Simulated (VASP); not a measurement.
# A VASP study of Al2Au (r2SCAN + rVV10): structure first, properties next, part 2 of 2

What structure does Al2Au take at this level, and what are its properties? The start is a cell from a database of measured crystal structures.

VASP 6.6.1; r2SCAN with rVV10; plane waves and PAW (Al, Au).

Still holding for the runs below: This run has no spin polarisation. Its electron count is odd, so without a moment it is a metal by construction.

So far. Step 4 (Single point with fields (r2SCAN + rVV10)): In this run the pressure is 0.04 GPa, small enough to go on. Step 5 (Bands along the symmetry lines (r2SCAN + rVV10)): There is no gap at this level. The relaxed cell has a = 5.993 Å (conventional setting).

## (6) Density of states (r2SCAN + rVV10) (continued)

The density of states has structure finer than the step of the table below, so its rows give means over 0.5 eV, whole bins alone (the curve runs from -12.0 to 5.60 eV). Peaks (eV: height): total -7.24: 6.70, -6.58: 16.5, -5.78: 11.4, 4.66: 2.78; Au d -7.24: 3.87, -6.58: 12.1, -5.78: 9.61; Au p -7.24: 0.135, -6.58: 0.127, -4.68: 0.127, -1.76: 0.199; Al p -6.58: 0.567, -1.76: 0.174, 3.27: 0.215, 4.66: 0.398; Al s -8.84: 0.155, -7.24: 0.650, 3.27: 0.406, 4.51: 0.152.

States under -12.0 eV and over 5.6 eV are left out. The density of states by energy, zero at the Fermi level; means over each step; values in states/eV/cell:

```csv
energy (eV),total,Au d,Au p,Al p,Al s,Au s
-11.5,0,0,0,0,0,0
-11.0,0.0555,1.9e-5,2.0e-4,1.8e-4,0.0103,0.0128
-10.5,0.234,8.8e-4,0.00182,0.00195,0.0422,0.0530
-10.0,0.356,0.00501,0.00450,0.00528,0.0616,0.0785
-9.5,0.499,0.0204,0.00787,0.0104,0.0813,0.105
-9.0,0.792,0.0768,0.0118,0.0202,0.119,0.156
-8.5,0.877,0.138,0.0144,0.0250,0.121,0.155
-8.0,0.860,0.232,0.0144,0.0236,0.105,0.116
-7.5,2.11,1.17,0.0320,0.0307,0.206,0.0496
-7.0,2.84,1.72,0.0543,0.0680,0.207,0.0119
-6.5,6.42,4.83,0.0392,0.208,0.0428,0.0265
-6.0,6.53,5.19,0.0144,0.0900,0.0155,0.208
-5.5,2.56,2.06,0.00671,0.0217,0.00611,0.102
-5.0,0.765,0.262,0.0529,0.0346,0.0570,0.0599
-4.5,1.16,0.328,0.0967,0.0640,0.0929,0.0855
-4.0,0.649,0.127,0.0596,0.0436,0.0463,0.0688
-3.5,0.680,0.127,0.0735,0.0504,0.0522,0.0499
-3.0,0.855,0.151,0.102,0.0714,0.0628,0.0470
-2.5,0.816,0.127,0.105,0.0768,0.0556,0.0359
-2.0,1.10,0.140,0.157,0.133,0.0471,0.0308
-1.5,1.25,0.144,0.188,0.161,0.0416,0.0271
-1.0,1.13,0.120,0.181,0.150,0.0337,0.0196
-0.5,1.05,0.0934,0.182,0.145,0.0269,0.0136
0.0,0.924,0.0693,0.171,0.130,0.0204,0.0112
0.5,0.660,0.0466,0.129,0.0889,0.0151,0.00938
1.0,0.401,0.0288,0.0824,0.0491,0.0129,0.00704
1.5,0.252,0.0175,0.0554,0.0272,0.0102,0.00474
2.0,0.458,0.0879,0.0424,0.0274,0.0749,0.00634
2.5,0.864,0.170,0.0294,0.0528,0.153,0.0130
3.0,1.92,0.295,0.0381,0.136,0.302,0.0367
3.5,1.47,0.186,0.0340,0.112,0.209,0.0371
4.0,0.539,0.0616,0.0172,0.0465,0.0253,0.0242
4.5,2.17,0.294,0.0525,0.294,0.122,0.0658
5.0,1.92,0.241,0.0460,0.282,0.117,0.0693
```

The finer mesh and the other smearing move the Fermi level by +0.04 eV from the 6×6×6 run, a small shift, which tests the Fermi level alone. Of the states within 0.3 eV of the Fermi level, the largest shares in the PAW spheres are Au p 19 %, Al p 14 % and Au d 7 %. The rest lies in smaller channels or between the spheres.

## (7) Optical spectrum (r2SCAN + rVV10)

LOPTICS sums transitions from filled to empty bands. NBANDS is raised for it.

INCAR

```
SYSTEM = Al2Au
PREC = Accurate
ENCUT = 400
EDIFF = 1E-06
NELM = 100
ISMEAR = 1
SIGMA = 0.2
LREAL = .FALSE.
ALGO = Normal
METAGGA = R2SCAN
LUSE_VDW = .TRUE.
IVDW_NL = 2
BPARAM = 11.95
CPARAM = 0.0093
LASPH = .TRUE.
NBANDS = 32
LORBIT = 11
LWAVE = .FALSE.
LCHARG = .FALSE.
KPAR = 2
LOPTICS = .TRUE.
NEDOS = 1500
CSHIFT = 0.1
```

POSCAR

```
Al2Au
1.0
    0.0000000000      2.9965661123      2.9965661123
    2.9965661123      0.0000000000      2.9965661123
    2.9965661123      2.9965661123      0.0000000000
Al Au
2 1
Direct
    0.2500000000      0.2500000000      0.2500000000
    0.7500000000      0.7500000000      0.7500000000
    0.0000000000      0.0000000000      0.0000000000
```

KPOINTS

```
Automatic mesh
0
Gamma
8 8 8
0 0 0
```

PAW data sets: Al and Au (PBE family, release 64).

On the command line:

```sh
> mpirun -np 2 vasp_std
```

Wall time 50 s (2 MPI ranks of Intel Xeon 6975P-C (Granite Rapids), shared host); peak memory 0.52 GiB; 88 s of CPU time.

These are independent-particle spectra without excitons or local fields, and fine structure depends on the mesh and on CSHIFT. The intraband (Drude) part is not in this spectrum.

This step gave:

| Item | Value |
| --- | --- |
| SCF cycles | 13 |
| bands | 32 |
| free energy (TOTEN) | -65.1555 eV |
| energy at zero smearing | -65.1549 eV |
| Fermi energy | 7.752 eV |
| pressure | -0.1194 GPa |

The imaginary dielectric function, xx has structure finer than the step of the table below, so its rows give means over 0.5 eV, whole bins alone (the curve runs from 0 to 25.0 eV). Peaks (eV: height): 0.16: 518.

Imaginary dielectric function, xx against photon energy; means over each step:

photon energy (eV), imaginary dielectric function, xx and a bar:
```
      0.5        141 ##############################
      1.0         11 ##
      1.5          5 #
      2.0          3 #
      2.5          5 #
      3.0         18 ####
      3.5         16 ###
      4.0          9 ##
      4.5          7 #
      5.0         11 ##
      5.5          8 ##
      6.0          4 #
      6.5          3 
      7.0          3 #
      7.5          2 
      8.0          2 
      8.5          2 
      9.0          2 
      9.5          3 
     10.0          2 
     10.5          2 
     11.0          2 
     11.5          2 
     12.0          2 
     12.5          2 
     13.0          1 
     13.5          1 
     14.0          1 
     14.5          1 
     15.0          1 
     15.5          1 
     16.0          1 
     16.5          1 
     17.0          1 
     17.5          1 
     18.0          1 
     18.5          1 
     19.0          1 
     19.5          1 
     20.0          1 
     20.5          0 
     21.0          1 
     21.5          1 
     22.0          1 
     22.5          0 
     23.0          0 
     23.5          0 
     24.0          0 
     24.5          0
```

The real dielectric function, xx by photon energy:

photon energy (eV), real dielectric function, xx and a bar from the least value:
```
        0        718 ##############################
        1        -24 
        2          5 #
        3         16 ##
        4         -5 #
        5         -2 #
        6         -5 #
        7         -1 #
        8         -1 #
        9          0 #
       10         -1 #
       11          0 #
       12          0 #
       13          0 #
       14          0 #
       15          0 #
       16          0 #
       17          0 #
       18          0 #
       19          0 #
       20          0 #
       21          0 #
       22          0 #
       23          0 #
       24          0 #
```

## (8) Summary of results

```
relaxed volume                            : 17.94 Å³/atom
relaxed conventional cell a, b, c         : 5.993, 5.993, 5.993 Å
space group after relaxing, within 0.02 Å : Fm-3m (No. 225)
band gap                                  : none, a metal
DOS at the Fermi level                    : 0.927 states/eV/cell
```

With r2SCAN + rVV10, Al2Au relaxes to 17.94 Å³/atom in space group Fm-3m (held by the symmetry of the run) and comes out as a metal. Against the listed cell the volume lies -0.3 %. Bands along the symmetry lines (r2SCAN + rVV10): Of the bands kept, 3 cross the Fermi level on this path. Spin-orbit coupling is left out, and with elements this heavy it would split and shift bands near the Fermi level. The k-sampling is coarse for a metal, so the Fermi level, pressures and the shape of the cell carry errors. With an odd electron count and no spin the cell is a metal by construction. No search among competing phases was made, and a listed structure need not be the one stable at ambient conditions. All values are for a static lattice at zero temperature.

[Lines on the potential files, build, host, timing and source positions are cut from VASP's logs without a mark.]

[Logs are printed without paths, hosts, clocks, repeated set-up lines and the standing remarks that a program may print on its own settings, such as how far it seeks lower states.]

[Hosts, paths, dates, database ids (printed as entryN), source tags and the programs' standing remarks are cut or masked in the printed files.]

[A measured line is paired with the nearest computed mode of its activity, which favours agreement.]

[In band tables of VASP the shares of atoms and orbitals are scaled to a sum of 1 inside the atoms' spheres.]
